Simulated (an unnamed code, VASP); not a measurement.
# ZrSe2 in two plane-wave programs, part 2 of 2

Wanted: the spread between two codes on one cell, functional and k mesh. The cell is taken from a series of runs on this material, whose earlier steps may have relaxed, scaled, displaced or heated it; both programs get it as it stands.

VASP 6.6.1 and the unnamed code.

So far: Set-up; VASP: zone-centre phonons, LDA.

## 3. The unnamed code: zone-centre phonons, LDA

Level of this step: the unnamed code beside VASP: Kohn-Sham DFT, plane waves, LDA (unnamed code).

The unnamed code runs on its default PAW (the set named soft_2) files.

The same cell, functional (in two slightly different forms), mesh and smearing now go to the unnamed code, which takes its cutoff from its data sets.

input.yaml

```yaml
crystal:
  lattice:
    - [3.6937327057, 0.0, 0.0]
    - [-1.8468663528, 3.1988663579, 0.0]
    - [0.0, 0.0, 5.9531987817]
  atoms:
    - { symbol: Zr, position: [0.0, 0.0, 0.0] }
    - { symbol: Se, position: [0.3333333333, 0.6666666667, 0.2659843915] }
    - { symbol: Se, position: [0.6666666667, 0.3333333333, 0.7340156085] }
kpoints:
  mp_grid: { grid: [15, 15, 8] }
hamiltonian:
  xc: lda
scf:
  occupations: { method: methfessel_paxton, width: 0.2 }
output:
  eigenvalues: true
phonons:
  method: dfpt
```

Started as:

```
dft run input.yaml --threads 8 --pin off --max-ram 14336MiB --backend cpu --events-out ev --progress --plain --runs-dir out
```

Numbers of over 12 decimals in the logs are rounded to 6 here.

The program printed:

```text
Engine: dft, x86_64-unknown-linux-gnu
Pseudopotentials: kind: paw
Pseudopotential: Zr, paw, valence charge 12, recommended cutoff 420 eV (normal), Zr.paw
Pseudopotential: Se, paw, valence charge 16, recommended cutoff 420 eV (normal), Se.paw
Functional definition: SPW92
  exchange = slater_x
  correlation = pw_c
Crystal: 3 atoms, lattice volume = 70.342 Å³
Basis set: ecut = 420 eV, 1387 PW (Γ), exchange–correlation on 50×50×80 points (8 copies of the dense FFT grid, shifted against one another)
Bands: 27, of which v1, the nominal top of the filled ones, is band 22 counted from 1 (21 counted from 0)
Symmetry: 12 space group operations
k-points: 488 of 1800 (irreducible under 2 space group operations, time reversal used)
Non-local potential: Zr, projectors of the file, l = 0: 3, l = 1: 2, l = 2: 2, l = 3: 2
Non-local potential: Se, projectors of the file, l = 0: 2, l = 1: 2, l = 2: 3, l = 3: 1
PAW form: soft (Blöchl's): semilocal exchange-correlation on the pseudo side does not see the compensation charge
PAW frozen core: Zr, regenerated for the run's functional, and the local potential with it (the file was generated under x = pbe(κ = 0.804, μ = 0.219515), c = pbe(β = 0.066725))
PAW frozen core: Se, regenerated for the run's functional, and the local potential with it (the file was generated under x = pbe(κ = 0.804, μ = 0.219515), c = pbe(β = 0.066725))
PAW one-centre angular grid: Zr, 590 points (default); XC on 64 Gauss nodes
PAW one-centre angular grid: Se, 590 points (default); XC on 64 Gauss nodes
Initial density: superposition of atomic densities (neutral atoms: chi_scale 0, normalization atom), corrected by the library's trained network
Initial wavefunctions: pseudopotential atomic-orbital guess
Functional: x = slater, c = lda
SCF iter   1: F=—  HF=-14848.037446 eV  |F-HF|=—  |Δ(HF+E_count)|=         —  Δρ=4.62e-3  dr2=5.79e-3  ethr=1.77e-3  ⟨swp⟩=4.9  Hψ=47664  notcnv=0
preconditioner: auto → Kerker (q_TF=auto, 2.523 Å⁻¹)  [metal: Δε(μ)=0.040 eV  Ē_g=8.153 eV  σ=0.200 eV  W_gap=0.17  n_scr=22 (ndim 8)  ℏωp=17.7 eV  f_vac=0.025  D(μ)=0.22/eV (n_scr^D=0)]
SCF iter   2: F=—  HF=-14848.036686 eV  |F-HF|=—  |Δ(HF+E_count)|=   7.60e-4  S|Δr|=    0.00e0  Δρ=2.64e-3  dr2=2.04e-3  ethr=1.32e-5  ⟨swp⟩=2.3  Hψ=25833  notcnv=0
SCF iter   3: F=—  HF=-14848.036500 eV  |F-HF|=—  |Δ(HF+E_count)|=   1.86e-4  S|Δr|=    0.00e0  Δρ=4.30e-4  dr2=1.54e-4  ethr=4.63e-6  ⟨swp⟩=2.0  Hψ=23782  notcnv=0
SCF iter   4: F=—  HF=-14848.036495 eV  |F-HF|=—  |Δ(HF+E_count)|=   4.41e-6  S|Δr|=    0.00e0  Δρ=1.41e-4  dr2=5.28e-5  ethr=3.50e-7  ⟨swp⟩=2.0  Hψ=23294  notcnv=0
SCF iter   5: F=—  HF=-14848.036491 eV  |F-HF|=—  |Δ(HF+E_count)|=   3.94e-6  S|Δr|=    0.00e0  Δρ=7.63e-5  dr2=1.09e-5  ethr=1.20e-7  ⟨swp⟩=3.0  Hψ=23421  notcnv=0
SCF iter   6: F=—  HF=-14848.036487 eV  |F-HF|=—  |Δ(HF+E_count)|=   3.92e-6  S|Δr|=    0.00e0  Δρ=2.74e-5  dr2=1.95e-6  ethr=2.49e-8  ⟨swp⟩=2.0  Hψ=23285  notcnv=0
SCF iter   7: F=—  HF=-14848.036487 eV  |F-HF|=—  |Δ(HF+E_count)|=   1.43e-7  S|Δr|=    0.00e0  Δρ=5.48e-6  dr2=4.64e-8  ethr=4.43e-9  ⟨swp⟩=2.0  Hψ=15965  notcnv=0
SCF iter   8: F=—  HF=-14848.036487 eV  |F-HF|=—  |Δ(HF+E_count)|=   1.53e-9  S|Δr|=    0.00e0  Δρ=2.12e-6  dr2=4.98e-9  ethr=1.06e-10  ⟨swp⟩=2.0  Hψ=15953  notcnv=0
SCF iter   9: F=—  HF=-14848.036487 eV  |F-HF|=—  |Δ(HF+E_count)|=  2.47e-10  S|Δr|=    0.00e0  Δρ=6.45e-7  dr2=4.38e-10  ethr=1.13e-11  ⟨swp⟩=2.0  Hψ=15531  notcnv=0
SCF iter  10: F=—  HF=-14848.036487 eV  |F-HF|=—  |Δ(HF+E_count)|=    0.00e0  S|Δr|=    0.00e0  Δρ=1.27e-7  dr2=1.40e-11  ethr=1.00e-12  ⟨swp⟩=2.0  Hψ=17119  notcnv=0
SCF iter  11: F=-14848.036487 eV  HF=-14848.036487 eV  |F-HF|=0.00e0  |Δ(HF+E_count)|=  3.64e-12  S|Δr|=    0.00e0  Δρ=3.93e-8  dr2=1.31e-12  ethr=1.00e-12  ⟨swp⟩=5.9  Hψ=59435  notcnv=0
SCF 1 converged in 11 iterations: F = -14848.036487 eV  dr2 = 1.31e-12
  greatest PAW one-centre occupation: 1.000 electrons in one spin orbital (limit 2), on the Se atom at site 2 (counted from 0), in its partial waves of l = 2
DFPT response loops at Γ: preconditioner auto → Kerker (q_TF=auto, 2.523 Å⁻¹) (partly filled bands, converged f_vac=0.023); β = 1.00, the filter's whole step (`scf.mixing.beta` (0.50) is not read by the response loops under this deck's `scf.mixing.preconditioner`; to damp them name `kerker` or `kerker_dos`, under which they read `scf.mixing.beta`, and type it under 1.00, their step now; both keys bind the ground state too); Broyden in place of MSR1
SCF converged after 11 iterations
Stability not checked: this state was not tested for a lower state beside it, because cold or Methfessel-Paxton smearing, or corrected tetrahedra, fill the levels in a way that the test cannot read (fill_not_monotonic; see scf.lower_state_search)
Free energy (F): -14848.036487 eV
Harris-Foulkes:  -14848.036487 eV  (|F-HF|=0.00e0)
Internal energy: -14848.038471 eV  (E = F + TS)
E sigma→0 (E₀):  -14848.036983 eV
Entropy (-TS):   0.001984 eV (0.661 meV/atom)
Fermi energy:    9.981194 eV
--- Per-component energies (eV) ---
  E_band       = -854.334377
  E_kinetic    = 574.363482
  E_local      = -5517.159304  (includes V_loc(G=0)·N_el)
  E_nonlocal   = -1096.426895
  E_hartree    = 2614.903726
  E_xc         = -369.729124
  E_vxc        = -390.235527  (∫ρ·V_xc dr)
  E_paw        = -6501.954485  (= ΣΔE_a)
  E_vpaw       = 345.317576  (= ΣTr[D̂ρ^β])
  E_aug_tail   = -0.001186  (compensation charges beyond the density's cutoff)
  E_ewald      = -4556.839811
  E_core_change = 4.805125  (= ΣΔE_core)
  E_smearing   = 0.001984  (= −TS)
  E_closure    = 0.000000  (closes the sum)
  Σ components = -14848.036487   (vs F -14848.036487, Δ=0.00e0)
--- Band table (eV; the first three rows and the last of 488) ---
  k-point 0: bands = [... 18 lower, 7.1814, 9.9523, 9.9523, 10.0710, 10.9214, 10.9214, 11.1843, 14.0756, ... 1 higher]
  k-point 1: bands = [... 18 lower, 7.1935, 9.5963, 9.9058, 9.9058, 10.9148, 10.9148, 11.4066, 14.1653, ... 1 higher]
  k-point 2: bands = [... 18 lower, 7.2238, 8.7213, 9.7971, 9.7971, 10.8981, 10.8981, 11.6346, 14.3876, ... 1 higher]
  k-point 487: bands = [... 18 lower, 6.6837, 7.2048, 7.3938, 8.2983, 11.3597, 12.0216, 12.8470, 13.8185, ... 1 higher]
--- Phonons (Γ-DFPT): 4 representative perturbations + reference, on 488 of 1800 k-points (Σ response iterations 12) ---
  k mesh reduced under 2 symmetry operations, with k and −k counted as one. Each operation leaves every solved perturbation unchanged. A smaller set is not used because it would not reduce the number of displacements times k-points to solve
  ASR residual: 2.203e-5 → 0.000e0 eV/Å²; symmetrization residual: 1.294e-5 eV/Å²
  ASR residual per site (eV/Å²): 2.20e-5 6.01e-6 6.01e-6
  Γ frequencies (cm⁻¹): 0.00 0.00 0.00 116.69 116.69 146.46 146.46 194.75 251.72
  non-analytic LO–TO correction: not included (Born effective charges unavailable; polar crystals: no LO–TO splitting at Γ)
```

Wall time 1.7 min (8 threads of Intel Xeon at 2.70GHz, shared host); peak memory 3.1 GiB.

## 4. Differences

Known differences besides the potentials themselves: the two LDA forms differ slightly; the data sets hold 44 valence electrons in the unnamed code (on its default PAW (the set named soft_2) files) and 24 in VASP; the cutoff is 420 eV in the unnamed code and 500 eV in VASP; VASP's log shows a relativistic correction to its local exchange, the unnamed code's none. Total energies have different zeros and are not compared.

Both answers:

```csv
quantity,unnamed code,VASP,difference
optical mode 1 to 2 (cm⁻¹),116.7,120.1,-2.80 %
optical mode 3 to 4 (cm⁻¹),146.5,147.1,-0.44 %
optical mode 5 (cm⁻¹),194.8,195.3,-0.30 %
optical mode 6 (cm⁻¹),251.7,252.9,-0.48 %
```

Modes are paired by rising frequency, not by their patterns, so a pair may set unlike modes beside each other; they are those without the splitting of longitudinal modes.

## 5. Results

```json
{
 "r.m.s. difference of the optical zone-centre modes, each program's sorted by frequency (zone-centre phonons, LDA)": "2.1 cm⁻¹",
 "difference in optical mode 1 to 2 (zone-centre phonons, LDA)": "-2.8 %"
}
```

In words: The r.m.s. difference of the optical zone-centre modes, each program's sorted by frequency is 2.1 cm⁻¹ (zone-centre phonons, LDA). The data sets hold unlike numbers of valence electrons (44 in the unnamed code and 24 in VASP), so part of the differences may come from the potentials. Among the rows given in per cent, the largest difference of the zone-centre phonons, LDA pair is in optical mode 1 to 2, -2.8 %. Such differences can come from data sets, numerical settings and the points named under the comparisons, not from the functional's error against experiment.

[Lines on the potential files, build, host, timing and source positions are cut from VASP's logs without a mark.]

[Logs are printed without paths, hosts, clocks, repeated set-up lines and the standing remarks that a program may print on its own settings, such as how far it seeks lower states.]

[Hosts, paths, dates, database ids (printed as entryN), source tags and the programs' standing remarks are cut or masked in the printed files.]

[VASP runs that did not converge can be left out without a line of their own.]
